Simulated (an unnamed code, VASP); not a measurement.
**FeO (Wuestite): VASP beside the unnamed code**

One calculation is typed for both programs; each brings its own data sets and cutoff. How far apart do they land? The cell comes out of the VASP series on this material, whose earlier steps may have relaxed, scaled or displaced it; both programs get it as it stands.

Main program and level: unnamed code; plane waves, with VASP 6.6.1 beside it; relaxation of cell and atoms at LDA, DFT+U.

## 1. Set-up

Symmetry: Fm-3m, No. 225, cubic system. The conventional cell has a = 4.185 Å, b = 4.185 Å, c = 4.185 Å, α = 90.00°, β = 90.00°, γ = 90.00°. Nearest to Fe lie 6 O at 2.09 Å. O has 6 Fe at 2.09 Å nearest. Farther neighbours and most contacts between anions are not listed.

## 2. VASP: relaxation of cell and atoms, LDA, DFT+U

The relaxed volume is the usual yardstick between codes: its relative difference is about their pressure difference at one cell divided by the bulk modulus.

Lines of VASP's logs that name or quote its potential files are left out.

INCAR reads:

```
SYSTEM = FeO
PREC = Accurate
ENCUT = 520
EDIFF = 1E-07
NELM = 100
ISMEAR = 1
SIGMA = 0.15
LREAL = .FALSE.
ALGO = Normal
GGA = CA
NBANDS = 14
ISPIN = 2
MAGMOM = 3 0
LDAU = .TRUE.
LDAUTYPE = 2
LDAUL = 2 -1
LDAUU = 5.3 0
LDAUJ = 0 0
LDAUPRINT = 1
LASPH = .TRUE.
LMAXMIX = 4
LORBIT = 11
LWAVE = .FALSE.
LCHARG = .FALSE.
KPAR = 2
IBRION = 2
NSW = 50
ISIF = 3
EDIFFG = -0.002
```

POSCAR reads:

```
FeO
1.0
    0.0000000000      2.0923810156      2.0923810156
    2.0923810156      0.0000000000      2.0923810156
    2.0923810156      2.0923810156      0.0000000000
Fe O
1 1
Direct
    0.0000000000      0.0000000000      0.0000000000
    0.5000000000      0.5000000000      0.5000000000
```

KPOINTS reads:

```
Automatic mesh
0
Gamma
18 18 18
0 0 0
```

PAW data sets: Fe and O (LDA family, release 64).

The run is started by

```bash
$ mpirun -np 2 vasp_std
```

Numbers of over 12 decimals in the logs are rounded to 6 here.

The log of the run:

```text
[banner, memory and clock lines left out]
running    2 mpi-ranks, on    1 nodes
 distrk:  each k-point on    1 cores,    2 groups
 distr:  one band on    1 cores,    1 groups

 POSCAR found type information on POSCAR FeO
 POSCAR found :  2 types and       2 ions
 LDA part: xc-table for (Slater(with rela. corr.)+CA(PZ))
 , standard interpolation
 POSCAR, INCAR and KPOINTS ok, starting setup
 FFT: planning ... GRIDC
 FFT: planning ... GRID_SOFT
 FFT: planning ... GRID
 WAVECAR not read
 entering main loop
       N       E                     dE             d eps       ncg     rms          rms(c)
DAV:   1     0.756045924841E+02    0.75605E+02   -0.71047E+03 11542   0.122E+03
DAV:   2    -0.104778755601E+02   -0.86082E+02   -0.74156E+02 11838   0.244E+02
DAV:   3    -0.154708745365E+02   -0.49930E+01   -0.49209E+01 12242   0.683E+01
DAV:   4    -0.155148673751E+02   -0.43993E-01   -0.43981E-01 12042   0.610E+00
DAV:   5    -0.155152761131E+02   -0.40874E-03   -0.40873E-03 12636   0.623E-01    0.206E+01
DAV:   6    -0.138648195200E+02    0.16505E+01   -0.13734E+01 13940   0.764E+01    0.266E+01
DAV:   7    -0.139303555016E+02   -0.65536E-01   -0.12659E+00 12434   0.267E+01    0.135E+01
DAV:   8    -0.139071448455E+02    0.23211E-01   -0.16183E-01 13958   0.466E+00    0.754E+00
DAV:   9    -0.138857594169E+02    0.21385E-01   -0.16798E-02 14764   0.163E+00    0.108E+00
DAV:  10    -0.138862110946E+02   -0.45168E-03   -0.40218E-03 14058   0.787E-01    0.108E-01
DAV:  11    -0.138862544908E+02   -0.43396E-04   -0.26794E-04 13030   0.244E-01    0.418E-02
DAV:  12    -0.138862728756E+02   -0.18385E-04   -0.90444E-06 13048   0.474E-02    0.220E-02
DAV:  13    -0.138862807250E+02   -0.78494E-05   -0.76514E-06 12878   0.343E-02    0.584E-03
DAV:  14    -0.138862810923E+02   -0.36727E-06   -0.45212E-07 12462   0.632E-03    0.206E-03
DAV:  15    -0.138862811091E+02   -0.16803E-07   -0.43211E-08  6804   0.321E-03
   1 F= -.13886281E+02 E0= -.13886395E+02  d E =-.138863E+02  mag=     4.0000
 curvature:   0.00 expect dE= 0.000E+00 dE for cont linesearch  0.000E+00
 trial: gam= 0.00000 g(F)=  0.254E-60 g(S)=  0.824E-05 ort = 0.000E+00 (trialstep = 0.100E+01)
 search vector abs. value=  0.824E-05
 bond charge predicted
       N       E                     dE             d eps       ncg     rms          rms(c)
DAV:   1    -0.138863330612E+02   -0.51969E-04   -0.96606E-04 12042   0.523E-01    0.618E-02
DAV:   2    -0.138862853561E+02    0.47705E-04   -0.91585E-05 13014   0.131E-01    0.320E-02
DAV:   3    -0.138862838426E+02    0.15135E-05   -0.99888E-06 13944   0.723E-02    0.237E-02
DAV:   4    -0.138862833365E+02    0.50614E-06   -0.88076E-07 11776   0.169E-02    0.113E-02
DAV:   5    -0.138862830975E+02    0.23895E-06   -0.81404E-08  7098   0.414E-03    0.678E-03
DAV:   6    -0.138862830760E+02    0.21489E-07   -0.64871E-08  5918   0.295E-03
   2 F= -.13886283E+02 E0= -.13886397E+02  d E =-.196692E-05  mag=     4.0000
 trial-energy change:   -0.000002  1 .order   -0.000002   -0.000008    0.000005
 step:   0.6581(harm=  0.6125)  dis= 0.00000  next Energy=   -13.886284 (dE=-0.284E-05)
 bond charge predicted
       N       E                     dE             d eps       ncg     rms          rms(c)
DAV:   1    -0.138862899345E+02   -0.68370E-05   -0.11256E-04 12018   0.179E-01    0.211E-02
DAV:   2    -0.138862844044E+02    0.55301E-05   -0.10637E-05 12990   0.450E-02    0.109E-02
DAV:   3    -0.138862842106E+02    0.19377E-06   -0.11613E-06 13800   0.245E-02    0.808E-03
DAV:   4    -0.138862841517E+02    0.58884E-07   -0.91646E-08  5790   0.579E-03
   3 F= -.13886284E+02 E0= -.13886398E+02  d E =-.304263E-05  mag=     4.0000
 curvature:  -0.30 expect dE=-0.476E-07 dE for cont linesearch -0.476E-07
 trial: gam=-0.11915 g(F)=  0.261E-66 g(S)=  0.157E-06 ort = 0.114E-05 (trialstep = 0.932E+00)
 search vector abs. value=  0.311E-08
 reached required accuracy - stopping structural energy minimisation
```

From OUTCAR (step 2):

```text
ion  position               nearest neighbor table
   1  0.000  0.000  0.000-   2 2.09   2 2.09   2 2.09   2 2.09   2 2.09   2 2.09
   2  0.500  0.500  0.500-   1 2.09   1 2.09   1 2.09   1 2.09   1 2.09   1 2.09

  LATTYP: Found a face centered cubic cell.
 ALAT       =     4.1847620312

 Subroutine GETGRP returns: Found 48 space group operations
 (whereof 48 operations were pure point group operations)

The static configuration has the point symmetry O_h .

 Found    195 irreducible k-points:

   k-points           NKPTS =    195   k-points in BZ     NKDIM =    195   number of bands    NBANDS=     14

   dimension x,y,z NGX =    24 NGY =   24 NGZ =   24
   dimension x,y,z NGXF=    48 NGYF=   48 NGZF=   48

   ENCUT  =  520.0 eV  38.22 Ry    6.18 a.u.   5.50  5.50  5.50*2*pi/ulx,y,z

   NELECT =      14.0000    total number of electrons

 k-points in reciprocal lattice and weights: Automatic mesh
   0.00000000  0.00000000  0.00000000       0.000
   0.05555556  0.00000000  0.00000000       0.001
   0.11111111  0.00000000  0.00000000       0.001
   0.16666667  0.00000000  0.00000000       0.001
   0.22222222  0.00000000  0.00000000       0.001
   0.27777778  0.00000000  0.00000000       0.001
   0.33333333  0.00000000  0.00000000       0.001
   0.38888889  0.00000000  0.00000000       0.001
   0.44444444  0.00000000  0.00000000       0.001
[...]
-0.27777778  0.44444444  0.22222222       0.004
  -0.27777778  0.50000000  0.22222222       0.002

atom =   1  type =  1  l = 2

 onsite density matrix

spin component  1

  0.9761  0.0000  0.0000  0.0000  0.0000
  0.0000  0.9761 -0.0000 -0.0000  0.0000
  0.0000 -0.0000  1.0421 -0.0000 -0.0000
  0.0000 -0.0000 -0.0000  0.9761 -0.0000
  0.0000  0.0000 -0.0000 -0.0000  1.0421

spin component  2

  0.3181 -0.0000 -0.0000 -0.0000 -0.0000
 -0.0000  0.3181 -0.0000 -0.0000 -0.0000
 -0.0000 -0.0000  0.1259  0.0000  0.0000
 -0.0000 -0.0000  0.0000  0.3181 -0.0000
 -0.0000 -0.0000  0.0000 -0.0000  0.1259

 occupancies and eigenvectors

  o =  0.1259  v =  0.0000  0.0000  0.0000  0.0000  0.0000 -0.0000  0.0000 -0.1008  0.0000  0.9949      0.0000  0.0000  0.0000  0.0000  0.0000  0.0000  0.0000  0.0000  0.0000  0.0000
  o =  0.1259  v =  0.0000  0.0000  0.0000  0.0000  0.0000 -0.0000 -0.0000 -0.9949 -0.0000 -0.1008      0.0000  0.0000  0.0000  0.0000  0.0000  0.0000  0.0000  0.0000  0.0000  0.0000
  o =  0.3181  v =  0.0000  0.0000  0.0000  0.0000  0.0000  1.0000 -0.0000 -0.0000 -0.0000 -0.0000      0.0000  0.0000  0.0000  0.0000  0.0000  0.0000  0.0000  0.0000  0.0000  0.0000
  o =  0.3181  v =  0.0000  0.0000  0.0000  0.0000  0.0000  0.0000  0.9997  0.0000  0.0227 -0.0000      0.0000  0.0000  0.0000  0.0000  0.0000  0.0000  0.0000  0.0000  0.0000  0.0000
  o =  0.3181  v =  0.0000  0.0000  0.0000  0.0000  0.0000 -0.0000  0.0227  0.0000 -0.9997  0.0000      0.0000  0.0000  0.0000  0.0000  0.0000  0.0000  0.0000  0.0000  0.0000  0.0000
  o =  0.9761  v =  0.0000 -0.0555  0.0000  0.9985 -0.0000  0.0000  0.0000  0.0000  0.0000  0.0000      0.0000  0.0000  0.0000  0.0000  0.0000  0.0000  0.0000  0.0000  0.0000  0.0000
  o =  0.9761  v =  1.0000  0.0000  0.0000  0.0000  0.0000  0.0000  0.0000  0.0000  0.0000  0.0000      0.0000  0.0000  0.0000  0.0000  0.0000  0.0000  0.0000  0.0000  0.0000  0.0000
  o =  0.9761  v =  0.0000 -0.9985 -0.0000 -0.0555  0.0000  0.0000  0.0000  0.0000  0.0000  0.0000      0.0000  0.0000  0.0000  0.0000  0.0000  0.0000  0.0000  0.0000  0.0000  0.0000
  o =  1.0421  v =  0.0000 -0.0000 -0.0164 -0.0000 -0.9999  0.0000  0.0000  0.0000  0.0000  0.0000      0.0000  0.0000  0.0000  0.0000  0.0000  0.0000  0.0000  0.0000  0.0000  0.0000
  o =  1.0421  v =  0.0000 -0.0000  0.9999 -0.0000 -0.0164  0.0000  0.0000  0.0000  0.0000  0.0000      0.0000  0.0000  0.0000  0.0000  0.0000  0.0000  0.0000  0.0000  0.0000  0.0000

 average (electrostatic) potential at core
       1 -44.0901       2 -70.4396

 E-fermi :   7.4917

 spin component 1
 k-point     1 :       0.0000    0.0000    0.0000
  band No.  band energies     occupation
    ...
      5       0.4036      1.00000
      6       0.4036      1.00000
      7       3.0767      1.00000
      8       3.0767      1.00000
      9       3.0767      1.00000
     10       7.7111     -0.02928
     11      22.4143      0.00000
     12      22.4143      0.00000
     13      22.4143      0.00000
     14      22.5915      0.00000

 k-point     2 :       0.0556    0.0000    0.0000
  band No.  band energies     occupation
    ...
      5       0.4205      1.00000
      6       0.4205      1.00000
      7       2.9203      1.00000
      8       3.2053      1.00000
      9       3.2053      1.00000
     10       7.9431     -0.00009
     11      21.1500      0.00000
     12      22.4233      0.00000
     13      22.4233      0.00000
     14      23.8696      0.00000

 k-point     3 :       0.1111    0.0000    0.0000
  band No.  band energies     occupation
    ...
      5       0.4892      1.00000
      6       0.4892      1.00000
      7       2.5898      1.00000
      8       3.5291      1.00000
      9       3.5291      1.00000
     10       8.5259     -0.00000
     11      19.8852      0.00000
     12      22.4098      0.00000
     13      22.4098      0.00000
     14      25.0685      0.00000

 k-point     4 :       0.1667    0.0000    0.0000
  band No.  band energies     occupation
    ...
      5       0.5998      1.00000
      6       0.5998      1.00000
      7       2.3168      1.00000
      8       3.9428      1.00000
      9       3.9428      1.00000
     10       9.2630     -0.00000
     11      18.7361      0.00000
     12      22.2549      0.00000
     13      22.2549      0.00000
     14      25.8141      0.00000

 k-point     5 :       0.2222    0.0000    0.0000
  band No.  band energies     occupation
    ...
      5       0.7385      1.00000
      6       0.7385      1.00000
      7       2.2019      1.00000
      8       4.3723      1.00000
      9       4.3723      1.00000
     10      10.0020     -0.00000
     11      17.7431      0.00000
     12      21.8689      0.00000
     13      21.8689      0.00000
     14      25.8317      0.00000

 k-point     6 :       0.2778    0.0000    0.0000
  band No.  band energies     occupation
    ...
      5       0.8890      1.00000
      6       0.8890      1.00000
      7       2.2172      1.00000
      8       4.7725      1.00000
      9       4.7725      1.00000
     10      10.6252      0.00000
     11      16.9629      0.00000
     12      21.3316      0.00000
     13      21.3316      0.00000
     14      26.0888      0.00000

  Total        0.0014751      0.0014751      0.0014751      0.0000000     -0.0000000      0.0000000
  in kB        0.1289280      0.1289280      0.1289280      0.0000000     -0.0000000      0.0000000
  external PRESSURE =       0.1289280 kB  Pullay stress =       0.0000000 kB

  energy-cutoff  :      520.00
  volume of cell :       18.33
      direct lattice vectors                 reciprocal lattice vectors
     0.000000000  2.092735356  2.092735356    -0.238921753  0.238921753  0.238921753
     2.092735356  0.000000000  2.092735356     0.238921753 -0.238921753  0.238921753
     2.092735356  2.092735356  0.000000000     0.238921753  0.238921753 -0.238921753

 POSITION                                       TOTAL-FORCE (eV/Angst)
 -----------------------------------------------------------------------------------
      0.00000      0.00000      0.00000         0.000000      0.000000      0.000000
      2.09274      2.09274      2.09274         0.000000      0.000000     -0.000000
 -----------------------------------------------------------------------------------
    total drift:                                0.000000     -0.000000      0.000000

  FREE ENERGIE OF THE ION-ELECTRON SYSTEM (eV)
  ---------------------------------------------------
  free  energy   TOTEN  =       -13.8862841517 eV

  energy  without entropy=      -13.8866250286  energy(sigma->0) =      -13.88639778

 reached required accuracy - stopping structural energy minimisation

 total charge
# of ion       s       p       d       tot
------------------------------------------
    1        0.326   0.441   6.189   6.956
    2        1.539   3.488   0.000   5.027
--------------------------------------------------
tot          1.865   3.928   6.189  11.983

 magnetization (x)
# of ion       s       p       d       tot
------------------------------------------
    1        0.022   0.021   3.799   3.843
    2        0.021   0.184   0.000   0.206
--------------------------------------------------
tot          0.044   0.206   3.799   4.048

[... 6 further parts left out ...]
```

CONTCAR:

```
FeO
   1.00000000000000
     0.0000000000000000    2.0927353556059773    2.0927353556059773
     2.0927353556059773    0.0000000000000000    2.0927353556059773
     2.0927353556059773    2.0927353556059773    0.0000000000000000
  Fe              O
     1     1
Direct
     0.0000000000000000    0.0000000000000000    0.0000000000000000
     0.5000000000000000    0.5000000000000000    0.5000000000000000
```

(Continued in part 2 of 2.)

[Lines on the potential files, build, host, timing and source positions are cut from VASP's logs without a mark.]

[Logs are printed without paths, hosts, clocks, repeated set-up lines and the standing remarks that a program may print on its own settings, such as how far it seeks lower states.]

[Hosts, paths, dates, database ids (printed as entryN), source tags and the programs' standing remarks are cut or masked in the printed files.]
